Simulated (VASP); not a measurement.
# Cr2O3 (Eskolaite) with AM05 + U: from relaxation to properties

What structure and properties does AM05 + U give Cr2O3 (Eskolaite), and how near are they to the measured ones? The steps: first try, full relaxation (AM05 + U), second relaxation, density, ELF and potential (AM05 + U), band structure (AM05 + U), total and projected DOS (AM05 + U), zone-centre phonons (AM05 + U), electric field gradients (AM05 + U), band structure (AM05 + U), changed input and total energy, forces and stress (AM05 + U), changed input. The start is a cell from a database of measured crystal structures.

Method: AM05, DFT+U (Cr d 5 eV), spin-polarised from a ferromagnetic start; plane waves and PAW (Cr_pv, O), in VASP 6.6.1.

**Measured values to reproduce.**

For Cr2O3, corundum, antiferromagnetic (c-cut Verneuil single crystal; laser spot heated locally above the Neel temperature, 293 K), “Quadratic magnetoelectric effect during field cooling in sputter grown Cr2O3 films” (2021, arxiv:2109.07677) gives, by micro-Raman, 532 nm, backscattering: Raman mode (A1g, strongest peak, bulk) 552.4 cm⁻¹.

### 1. Starting point

Symmetry: R-3c, No. 167, trigonal system. Conventional cell: a = 4.957 Å, b = 4.957 Å, c = 13.592 Å, α = 90.00°, β = 90.00°, γ = 120.00°. Cr has 6 O at 1.96 to 2.01 Å nearest. Nearest to O lie 4 Cr at 1.96 to 2.01 Å. Farther neighbours and most contacts between anions are not listed.

### 2. First try

This run is made with a changed input; what comes of it follows.

Contents of INCAR:

```
SYSTEM = Cr2O3
PREC = Accurate
ENCUT = 520
EDIFF = 1E-06
NELM = 91
ISMEAR = 0
SIGMA = 0.05
LREAL = .FALSE.
ALGO = Normal
GGA = AM
NBANDS = 64
ISPIN = 2
MAGMOM = 3 3 3 3 0 0 0 0 0 0
LDAU = .TRUE.
LDAUTYPE = 2
LDAUL = 2 -1
LDAUU = 5 0
LDAUJ = 0 0
LDAUPRINT = 1
LASPH = .TRUE.
LMAXMIX = 4
LORBIT = 11
LWAVE = .FALSE.
LCHARG = .FALSE.
KPAR = 8
IBRION = 2
NSW = 30
ISIF = 3
EDIFFG = -0.01
IMIX = 1
AMIX = 1.5
BMIX = 1E-04
```

Contents of POSCAR:

```
Cr2O3
1.0
    2.4785000000      1.4309626422      4.5307666667
   -2.4785000000      1.4309626422      4.5307666667
    0.0000000000     -2.8619252844      4.5307666667
Cr O
4 6
Direct
    0.3474800000      0.3474800000      0.3474800000
    0.1525200000      0.1525200000      0.1525200000
    0.6525200000      0.6525200000      0.6525200000
    0.8474800000      0.8474800000      0.8474800000
    0.5558000000      0.9442000000      0.2500000000
    0.2500000000      0.5558000000      0.9442000000
    0.9442000000      0.2500000000      0.5558000000
    0.4442000000      0.0558000000      0.7500000000
    0.7500000000      0.4442000000      0.0558000000
    0.0558000000      0.7500000000      0.4442000000
```

Contents of KPOINTS:

```
Automatic mesh
0
Gamma
7 7 7
0 0 0
```

Potentials, in the order of the species: Cr_pv and O (PBE family, release 64).

On the command line:

```console
$ mpirun -np 8 vasp_std
```

Log:

```text
[banner, memory and clock lines left out]
running    8 mpi-ranks, on    1 nodes
[...]
|                                                                             |
|           W    W    AA    RRRRR   N    N  II  N    N   GGGG   !!!           |
|           W    W   A  A   R    R  NN   N  II  NN   N  G    G  !!!           |
|           W    W  A    A  R    R  N N  N  II  N N  N  G       !!!           |
|           W WW W  AAAAAA  RRRRR   N  N N  II  N  N N  G  GGG   !            |
|           WW  WW  A    A  R   R   N   NN  II  N   NN  G    G                |
|           W    W  A    A  R    R  N    N  II  N    N   GGGG   !!!           |
|                                                                             |
|     For optimal performance we recommend to set                             |
|       NCORE = 2 up to number-of-cores-per-socket                            |
|     NCORE specifies how many cores store one orbital (NPAR=cpu/NCORE).      |
|     This setting can greatly improve the performance of VASP for DFT.       |
|     The default, NCORE=1 might be grossly inefficient on modern             |
|     multi-core architectures or massively parallel machines. Do your        |
|     Unfortunately you need to use the default for GW and RPA                |
|     calculations (for HF NCORE is supported but not extensively tested      |
|     yet).                                                                   |
|                                                                             |

|                                                                             |
|               ----> ADVICE to this user running VASP <----                  |
|                                                                             |
|     You enforced a specific xc type in the INCAR file but a different       |
|     [... a line on the potential file left out ...]
|     I HOPE YOU KNOW WHAT YOU ARE DOING!                                     |
|                                                                             |

 LDA part: xc-table for (Slater+PW92), standard interpolation
 POSCAR, INCAR and KPOINTS ok, starting setup
[...]
entering main loop
       N       E                     dE             d eps       ncg     rms          rms(c)
DAV:   1     0.116966848314E+04    0.11697E+04   -0.44266E+04 11568   0.152E+03
DAV:   2     0.307626230968E+02   -0.11389E+04   -0.10463E+04 11440   0.482E+02
DAV:   3    -0.834588036806E+02   -0.11422E+03   -0.11014E+03 12320   0.164E+02
DAV:   4    -0.863779643520E+02   -0.29192E+01   -0.29006E+01 12728   0.269E+01
DAV:   5    -0.864458606555E+02   -0.67896E-01   -0.67796E-01 15880   0.349E+00    0.433E+01
DAV:   6    -0.683107959343E+09   -0.68311E+09   -0.47463E+09 17224   0.286E+07    0.150E+03
[...]
|     4 2.052e-13 2.546e3 -1.125e-13 1.363e-8 9.563e3 -8.295e-8 8.48e-8       |
|     -1.549e4 8.403e-13                                                      |
|      4 2.052e-13 2.546e3 -1.125e-13 1.363e-8 9.563e3 -8.295e-8 8.48e-8      |
|     -1.549e4 8.403e-13                                                      |
|      internal error in RAD_INT: RHOPS /= RHOAE                              |
|                                                                             |
|     If you are not a developer, you should not encounter this problem.      |
|     Please submit a bug report.                                             |
|                                                                             |

|                     _     ____    _    _    _____     _                     |
|                    | |   |  _ \  | |  | |  / ____|   | |                    |
|                    | |   | |_) | | |  | | | |  __    | |                    |
|                    |_|   |  _ <  | |  | | | | |_ |   |_|                    |
|                     _    | |_) | | |__| | | |__| |    _                     |
|                    (_)   |____/   \____/   \_____|   (_)                    |
|                                                                             |
|                                                                             |
|     4 2.05e-13 2.546e3 -1.174e-13 1.363e-8 9.563e3 -8.295e-8 8.48e-8        |
|     -1.549e4 2.42e-12                                                       |
|      4 2.05e-13 2.546e3 -1.174e-13 1.363e-8 9.563e3 -8.295e-8 8.48e-8       |
|     -1.549e4 2.42e-12                                                       |
|      internal error in RAD_INT: RHOPS /= RHOAE                              |
|                                                                             |
|     If you are not a developer, you should not encounter this problem.      |
|     Please submit a bug report.                                             |
|                                                                             |

|                     _     ____    _    _    _____     _                     |
|                    | |   |  _ \  | |  | |  / ____|   | |                    |
|                    | |   | |_) | | |  | | | |  __    | |                    |
|                    |_|   |  _ <  | |  | | | | |_ |   |_|                    |
|                     _    | |_) | | |__| | | |__| |    _                     |
|                    (_)   |____/   \____/   \_____|   (_)                    |
|                                                                             |
|                                                                             |
|     4 -1.899e-13 2.546e3 1.082e-13 1.363e-8 9.563e3 8.295e-8 8.481e-8       |
|     1.549e4 -1.534e-12                                                      |
|      4 -1.899e-13 2.546e3 1.082e-13 1.363e-8 9.563e3 8.295e-8 8.481e-8      |
|     1.549e4 -1.534e-12                                                      |
|      internal error in RAD_INT: RHOPS /= RHOAE                              |
|                                                                             |
|     If you are not a developer, you should not encounter this problem.      |
|     Please submit a bug report.                                             |
|                                                                             |

Abort(1) on node <host> (rank 3 in comm 0): application called MPI_Abort(MPI_COMM_WORLD, 1) - process 3
```

Wall time 75 s (8 MPI ranks of Intel Xeon Platinum 8375C at 2.90GHz (Ice Lake), shared host).

Lines that name or quote the potential files are left out of all logs, and their timing lines are given in words.

The run ended with an error.

VASP's message: “internal error in RAD_INT: RHOPS /= RHOAE”. No number of this run is used.

The fault in the input: mixing far too strong (IMIX = 1, AMIX = 1.5 and BMIX = 0.0001). Lower AMIX to 0.4 or under and return to the default mixer.

### 3. Full relaxation (AM05 + U)

Properties are meant for the cell that this level of theory prefers, so cell and atoms are relaxed first (ISIF = 3) until forces and stress are small; EDIFFG sets the threshold.

INCAR, as its differences from that of step 2:

```diff
@@ -4,3 +4,3 @@
 EDIFF = 1E-06
-NELM = 91
+NELM = 100
 ISMEAR = 0
@@ -26,7 +26,4 @@
 IBRION = 2
-NSW = 30
+NSW = 60
 ISIF = 3
 EDIFFG = -0.01
-IMIX = 1
-AMIX = 1.5
-BMIX = 1E-04
```

POSCAR is that of step 2.

KPOINTS is that of step 2.

On the command line:

```console
$ mpirun -np 8 vasp_std
```

Log:

```text
[banner, memory and clock lines left out]
running    8 mpi-ranks, on    1 nodes
 distrk:  each k-point on    1 cores,    8 groups
 distr:  one band on    1 cores,    1 groups

 POSCAR found type information on POSCAR CrO
 POSCAR found :  2 types and      10 ions
 [... a notice as in an earlier step ...]

 [... a notice as in an earlier step ...]

 LDA part: xc-table for (Slater+PW92), standard interpolation
 POSCAR, INCAR and KPOINTS ok, starting setup
 FFT: planning ... GRIDC
 FFT: planning ... GRID_SOFT
 FFT: planning ... GRID
 WAVECAR not read
 entering main loop
       N       E                     dE             d eps       ncg     rms          rms(c)
[... 5 cycles as in an earlier step ...]
DAV:   6    -0.755779038147E+02    0.10868E+02   -0.86518E+01 14224   0.628E+01    0.239E+01
DAV:   7    -0.772204498397E+02   -0.16425E+01   -0.15239E+01 13128   0.311E+01    0.170E+01
DAV:   8    -0.775869494381E+02   -0.36650E+00   -0.18376E+00 12424   0.586E+00    0.112E+01
DAV:   9    -0.776438511150E+02   -0.56902E-01   -0.35882E-01 12960   0.542E+00    0.279E+00
DAV:  10    -0.776514060744E+02   -0.75550E-02   -0.13424E-01 12104   0.251E+00    0.657E-01
DAV:  11    -0.776508637395E+02    0.54233E-03   -0.43074E-03 12912   0.434E-01    0.287E-01
DAV:  12    -0.776515743119E+02   -0.71057E-03   -0.46001E-04 12392   0.121E-01    0.145E-01
DAV:  13    -0.776517916674E+02   -0.21736E-03   -0.24659E-04 12144   0.962E-02    0.533E-02
DAV:  14    -0.776518087131E+02   -0.17046E-04   -0.41137E-05 12088   0.391E-02    0.111E-02
DAV:  15    -0.776518102314E+02   -0.15183E-05   -0.50162E-06 11088   0.128E-02    0.547E-03
DAV:  16    -0.776518114612E+02   -0.12298E-05   -0.95501E-07  8832   0.570E-03    0.340E-03
DAV:  17    -0.776518115495E+02   -0.88325E-07   -0.22494E-07  7472   0.279E-03
   1 F= -.77651812E+02 E0= -.77651812E+02  d E =-.776518E+02  mag=    12.0000
 curvature:   0.00 expect dE= 0.000E+00 dE for cont linesearch  0.000E+00
 trial: gam= 0.00000 g(F)=  0.575E-01 g(S)=  0.546E+00 ort = 0.000E+00 (trialstep = 0.100E+01)
 search vector abs. value=  0.604E+00
 bond charge predicted
       N       E                     dE             d eps       ncg     rms          rms(c)
DAV:   1    -0.828618658396E+02   -0.52101E+01   -0.14700E+02 11688   0.997E+01    0.207E+01
DAV:   2    -0.781510520525E+02    0.47108E+01   -0.14744E+01 11288   0.334E+01    0.165E+01
DAV:   3    -0.778045887009E+02    0.34646E+00   -0.19884E+00 12632   0.773E+00    0.606E+00
DAV:   4    -0.776917703946E+02    0.11282E+00   -0.80776E-01 12448   0.447E+00    0.292E+00
DAV:   5    -0.776752970417E+02    0.16473E-01   -0.33911E-02 15112   0.134E+00    0.155E+00
DAV:   6    -0.776712724514E+02    0.40246E-02   -0.42155E-02 12536   0.151E+00    0.526E-01
DAV:   7    -0.776706503417E+02    0.62211E-03   -0.66346E-03 12728   0.373E-01    0.121E-01
DAV:   8    -0.776707542576E+02   -0.10392E-03   -0.24069E-04 12328   0.118E-01    0.665E-02
DAV:   9    -0.776708173556E+02   -0.63098E-04   -0.60441E-05 13192   0.551E-02    0.322E-02
DAV:  10    -0.776708223608E+02   -0.50052E-05   -0.17628E-05 12792   0.272E-02    0.106E-02
DAV:  11    -0.776708223719E+02   -0.11149E-07   -0.40516E-06 11520   0.131E-02
   2 F= -.77670822E+02 E0= -.77670822E+02  d E =-.190108E-01  mag=    12.0000
[... from here on, the cycles between the ionic steps are left out ...]
   3 F= -.77801300E+02 E0= -.77801300E+02  d E =-.149489E+00  mag=    12.0000
   4 F= -.77801289E+02 E0= -.77801289E+02  d E =-.149477E+00  mag=    12.0000
   5 F= -.77819350E+02 E0= -.77819350E+02  d E =-.180607E-01  mag=    12.0000
   6 F= -.77823434E+02 E0= -.77823434E+02  d E =-.221449E-01  mag=    12.0000
   7 F= -.77825737E+02 E0= -.77825737E+02  d E =-.230317E-02  mag=    12.0000
   8 F= -.77825946E+02 E0= -.77825946E+02  d E =-.251164E-02  mag=    12.0000
   9 F= -.77826003E+02 E0= -.77826003E+02  d E =-.575748E-04  mag=    12.0000
 trial-energy change:   -0.000058  1 .order   -0.000068   -0.000889    0.000752
 step:   0.5985(harm=  0.6094)  dis= 0.00023  next Energy=   -77.826180 (dE=-0.235E-03)
 bond charge predicted
       N       E                     dE             d eps       ncg     rms          rms(c)
DAV:   1    -0.778274818158E+02   -0.14788E-02   -0.47782E-02 11264   0.142E+00    0.370E-01
DAV:   2    -0.778263181326E+02    0.11637E-02   -0.35599E-03 12192   0.476E-01    0.249E-01
DAV:   3    -0.778262232720E+02    0.94861E-04   -0.37688E-04 12320   0.102E-01    0.969E-02
DAV:   4    -0.778261775099E+02    0.45762E-04   -0.88781E-05 12440   0.551E-02    0.603E-02
DAV:   5    -0.778261730024E+02    0.45075E-05   -0.81841E-06 11928   0.163E-02    0.392E-02
DAV:   6    -0.778261719290E+02    0.10734E-05   -0.52750E-06 12312   0.184E-02    0.145E-02
DAV:   7    -0.778261721000E+02   -0.17101E-06   -0.25329E-06  9392   0.885E-03
  10 F= -.77826172E+02 E0= -.77826172E+02  d E =-.226542E-03  mag=    12.0000
 curvature:  -0.38 expect dE=-0.586E-05 dE for cont linesearch -0.705E-06
 trial: gam=-0.05063 g(F)=  0.123E-04 g(S)=  0.322E-05 ort = 0.428E-04 (trialstep = 0.102E+01)
 search vector abs. value=  0.137E-04
 reached required accuracy - stopping structural energy minimisation
```

It took 8.3 min on 8 MPI ranks; peak memory 4.4 GiB; 66 min of CPU time.

(Part 1 of 10 ends here.)

[Lines on the potential files, build, host, timing and source positions are cut from VASP's logs without a mark.]

[Logs are printed without paths, hosts, clocks, repeated set-up lines and the standing remarks that a program may print on its own settings, such as how far it seeks lower states.]

[Hosts, paths, dates, database ids (printed as entryN), source tags and the programs' standing remarks are cut or masked in the printed files.]

[A measured line is paired with the nearest computed mode of its activity, which favours agreement.]

[In band tables of VASP the shares of atoms and orbitals are scaled to a sum of 1 inside the atoms' spheres.]
